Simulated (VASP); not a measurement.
# YIn (P4/mmm) in VASP: further runs, part 2 of 2

VASP 6.6.1. Earlier steps stand in the parts before.

## 3. Single point, PBEsol

This run uses another cell than the first one, of 27.37 Å³/atom, 1.030 times its volume.

INCAR

```
SYSTEM = YIn
ALGO     = Normal         ! electronic algorithm
EDIFF    = 1E-7           ! SCF threshold, eV
ENCUT    = 520            ! plane-wave cutoff, eV
GGA      = PS             ! functional
ISIF     = 2              ! what is computed and relaxed
ISMEAR   = -1             ! smearing method
LASPH    = .TRUE.         ! aspherical terms in the spheres
LCHARG   = .FALSE.        ! write CHGCAR
LREAL    = .FALSE.        ! projectors in reciprocal space
LWAVE    = .FALSE.        ! write WAVECAR
NBANDS   = 19             ! bands
NELM     = 100            ! most SCF steps
PREC     = Accurate       ! precision mode
SIGMA    = 0.1            ! smearing width, eV
```

KPOINTS

```
k-points
0
G
  8 8 7
  0 0 0
```

POSCAR

```
YIn
1.0
    3.5890513327      0.0000000000      0.0000000000
    0.0000000000      3.5890513327      0.0000000000
    0.0000000000      0.0000000000      4.2501641858
Y In
1 1
Direct
    0.0000000000      0.0000000000      0.0000000000
    0.5000000000      0.5000000000      0.5000000000
```

Potentials or basis: VASP PAW PBE potentials, release 64 (Y_sv, In_d).

On the command line:

```sh
$ cat potpaw_PBE.64/Y_sv/POTCAR potpaw_PBE.64/In_d/POTCAR > POTCAR
$ mpirun -np 1 vasp_std > vasp.out
```

OUTCAR:

```text
SYSTEM = YIn
   EDIFF = 1E-7
   ENCUT = 520
   GGA = PS
   ISIF = 2
   ISMEAR = -1
   LASPH = .TRUE.
   LREAL = .FALSE.
   NELM = 100
   PREC = Accurate

 ion  position               nearest neighbor table
   1  0.000  0.000  0.000-   2 3.31   2 3.31   2 3.31   2 3.31   2 3.31   2 3.31   2 3.31   2 3.31

   2  0.500  0.500  0.500-   1 3.31   1 3.31   1 3.31   1 3.31   1 3.31   1 3.31   1 3.31   1 3.31

  LATTYP: Found a simple tetragonal cell.
 ALAT       =     3.5890513327
 C/A-ratio  =     1.1842026741

  Lattice vectors:

 A1 = (   3.5890513327,   0.0000000000,   0.0000000000)
 A2 = (   0.0000000000,   3.5890513327,   0.0000000000)
 A3 = (   0.0000000000,   0.0000000000,   4.2501641858)

Analysis of symmetry for initial positions (statically):
=====================================================================
 Subroutine PRICEL returns:
 Original cell was already a primitive cell.

 Routine SETGRP: Setting up the symmetry group for a
 simple tetragonal supercell.

 Subroutine GETGRP returns: Found 16 space group operations
 (whereof 16 operations were pure point group operations)
 out of a pool of 16 trial point group operations.

The static configuration has the point symmetry D_4h.

Analysis of symmetry for dynamics (positions and initial velocities):
=====================================================================
 Subroutine PRICEL returns:
 Original cell was already a primitive cell.

 Routine SETGRP: Setting up the symmetry group for a
 simple tetragonal supercell.

 Subroutine GETGRP returns: Found 16 space group operations
 (whereof 16 operations were pure point group operations)
 out of a pool of 16 trial point group operations.

The dynamic configuration has the point symmetry D_4h.

 Subroutine INISYM returns: Found 16 space group operations
 (whereof 16 operations are pure point group operations),
 and found     1 'primitive' translations

----------------------------------------------------------------------------------------

[... 106 lines left out ...]
   EFERMI =   0.00;   METHOD = LEGACY
   ISMEAR =    -1;   SIGMA  =   0.10  broadening in eV -4-tet -1-fermi 0-gaus
   EFERMI_NEDOS =   21; number of points for ismear=-14 and -15
   IALGO  =     38    algorithm
   IMIX   =      4    mixing-type and parameters
     AMIX     =   0.40;   BMIX     =  1.00
     AMIX_MAG =   1.60;   BMIX_MAG =  1.00
  volume/ion in A,a.u.               =      27.37       184.73
  Fermi-wavevector in a.u.,A,eV,Ry     =   1.243627  2.350115 21.042889  1.546609
  Thomas-Fermi vector in A             =   2.377930
   LORBIT       =      0    0 simple, 1 ext, 2 COOP (PROOUT), +10 PAW based schemes
   GGA     = PS    functional components
   LHFCALC =     F    Hartree Fock is set to
   AEXX    =    0.0000 exact exchange contribution
   IVDW    =     0    specifies the selected vdW correction
   LEPSILON=     F    determine dielectric tensor
   LRPA    =     F    only Hartree local field effects (RPA)
 non-spin polarized calculation
  energy-cutoff  :      520.00
  volume of cell :       54.75
 maximum number of plane-waves:      1500
 NGX is ok and might be reduce to    28
   NGX = 13   NGY = 13   NGZ = 15

 number of electron      23.9999997 magnetization

 Free energy of the ion-electron system (eV)
  ---------------------------------------------------
  ext. energy  EPLUGINS =         0.00000000
  ---------------------------------------------------
  free energy    TOTEN  =       -10.89139751 eV

  energy without entropy =      -10.84531753  energy(sigma->0) =      -10.86835752

 E-fermi :   5.4979     XC(G=0): -10.2470

 val. band max:        5.4834018850   @ k =   0.1250   0.1250   0.2857
 cond. band min:       5.5713971947   @ k =   0.1250   0.0000   0.4286
 fundamental gap:      0.0879953097
 Fermi energy:         5.4978531053

 k-point     1 :       0.0000    0.0000    0.0000
  band No.  band energies     occupation
      1     -37.3987      2.00000
      2     -17.4183      2.00000
      3     -17.2586      2.00000
      4     -17.2586      2.00000
      5      -8.7471      2.00000
      6      -8.6660      2.00000
[... 505 lines left out ...]
      6      -8.6527      2.00000
[... 11 lines left out ...]
     18      12.1224      0.00000
     19      12.3095      0.00000

 [... further k-points ...]
[... 5 lines left out ...]
  --------------------------------------------------------------------------------------
  -------------------------------------------------------------------------------------
  Total       -1.3396167     -1.3396167     -1.4118369      0.0000000      0.0000000      0.0000000
  in kB      -39.2036127    -39.2036127    -41.3171217      0.0000000      0.0000000      0.0000000
  external PRESSURE =     -39.9081157 kB  Pullay stress =       0.0000000 kB

 VOLUME and BASIS-vectors are now :
 -----------------------------------------------------------------------------
  energy-cutoff  :      520.00
  volume of cell :       54.75
      direct lattice vectors                 reciprocal lattice vectors
     3.589051333  0.000000000  0.000000000     0.278625159  0.000000000  0.000000000
     0.000000000  3.589051333  0.000000000     0.000000000  0.278625159  0.000000000
     0.000000000  0.000000000  4.250164186     0.000000000  0.000000000  0.235285028

 POSITION                                       TOTAL-FORCE (eV/Angst)
 -----------------------------------------------------------------------------------
      0.00000      0.00000      0.00000         0.000000      0.000000      0.000000
      1.79453      1.79453      2.12508         0.000000      0.000000      0.000000
 -----------------------------------------------------------------------------------
    total drift:                                0.000000      0.000000      0.000000

  FREE ENERGIE OF THE ION-ELECTRON SYSTEM (eV)
  ---------------------------------------------------
  free  energy   TOTEN  =       -10.8913975089 eV

  energy  without entropy=      -10.8453175337  energy(sigma->0) =      -10.86835752
```

Wall time 41 s (1 thread of Intel Xeon Platinum 8488C (Sapphire Rapids), shared host); peak memory 0.22 GiB.

Results:

| Item | Value |
| --- | --- |
| Free energy | -10.8914 eV |
| Pressure | -4.0 GPa |
| Band gap on the k mesh | none (metal or under the smearing width) |

Caveat: the PAW data sets were made with another functional, which shifts forces and pressure a little.

## 4. Single point, PBEsol

This run uses another cell than the first one, of 28.16 Å³/atom, 1.059 times its volume.

INCAR

```
SYSTEM = YIn
PREC     = Accurate       ! precision mode
ENCUT    = 520            ! plane-wave cutoff, eV
EDIFF    = 1E-6           ! SCF threshold, eV
ISMEAR   = -1             ! smearing method
SIGMA    = 0.1            ! smearing width, eV
LREAL    = .FALSE.        ! projectors in reciprocal space
LASPH    = .TRUE.         ! aspherical terms in the spheres
NELM     = 100            ! most SCF steps
ALGO     = Normal         ! electronic algorithm
ISIF     = 2              ! what is computed and relaxed
LWAVE    = .FALSE.        ! write WAVECAR
LCHARG   = .FALSE.        ! write CHGCAR
GGA      = PS             ! functional
NBANDS   = 19             ! bands
```

KPOINTS

```
Automatic mesh
0
G
  8 8 7
  0 0 0
```

POSCAR

```
YIn
1.0
    3.6232348313      0.0000000000      0.0000000000
    0.0000000000      3.6232348313      0.0000000000
    0.0000000000      0.0000000000      4.2906443763
Y In
1 1
Direct
    0.0000000000      0.0000000000      0.0000000000
    0.5000000000      0.5000000000      0.5000000000
```

On the command line:

```sh
$ cat potpaw_PBE.64/Y_sv/POTCAR potpaw_PBE.64/In_d/POTCAR > POTCAR
$ mpirun -np 1 vasp_std > vasp.out
```

It took 46 s on 1 thread of Intel Xeon Platinum 8488C (Sapphire Rapids), shared host; peak memory 0.22 GiB.

It converged, with:

| Property | Result |
| --- | --- |
| Free energy | -10.8464 eV |
| Pressure | -5.2 GPa |
| Band gap on the k mesh | none (metal or under the smearing width) |

Stress tensor (GPa, compression positive):
```
-5.09  0.00  0.00
 0.00 -5.09  0.00
 0.00  0.00 -5.39
```

Levels at points of the mesh, in eV from the Fermi level:
```csv
k point,band 10,band 11,band 12,band 13,band 14,band 15
"(0.00, 0.00, 0.00)",-7.72,-0.47,-0.18,1.11,3.19,3.19
"(0.50, 0.00, 0.00)",-5.18,-3.72,-0.47,0.29,1.50,3.34
"(0.50, 0.50, 0.00)",-4.31,-1.00,-1.00,0.21,1.40,1.40
```

Caveat: the PAW data sets were made with another functional, which shifts forces and pressure a little.

## 5. Overview

| cell | gap on the mesh (eV) | pressure (GPa) |
| --- | --- | --- |
| P4/mmm, 26.58 Å³/atom | none | -2.6 |
| P4/mmm, 27.37 Å³/atom | none | -4.0 |
| P4/mmm, 28.16 Å³/atom | none | -5.2 |

Alike in all rows: task single point; level PBEsol; potentials or basis VASP PAW PBE potentials, release 64 (Y_sv, In_d); no spin polarisation; k mesh 8 × 8 × 7; cutoff (eV) 520; smearing fermi-dirac 0.1 eV.

Every run on the cell as given and a fine mesh finds a metal.

Caveats: the PAW data sets were made with another functional, which shifts forces and pressure a little.

Absolute energies hang on the potentials; compare differences alone.
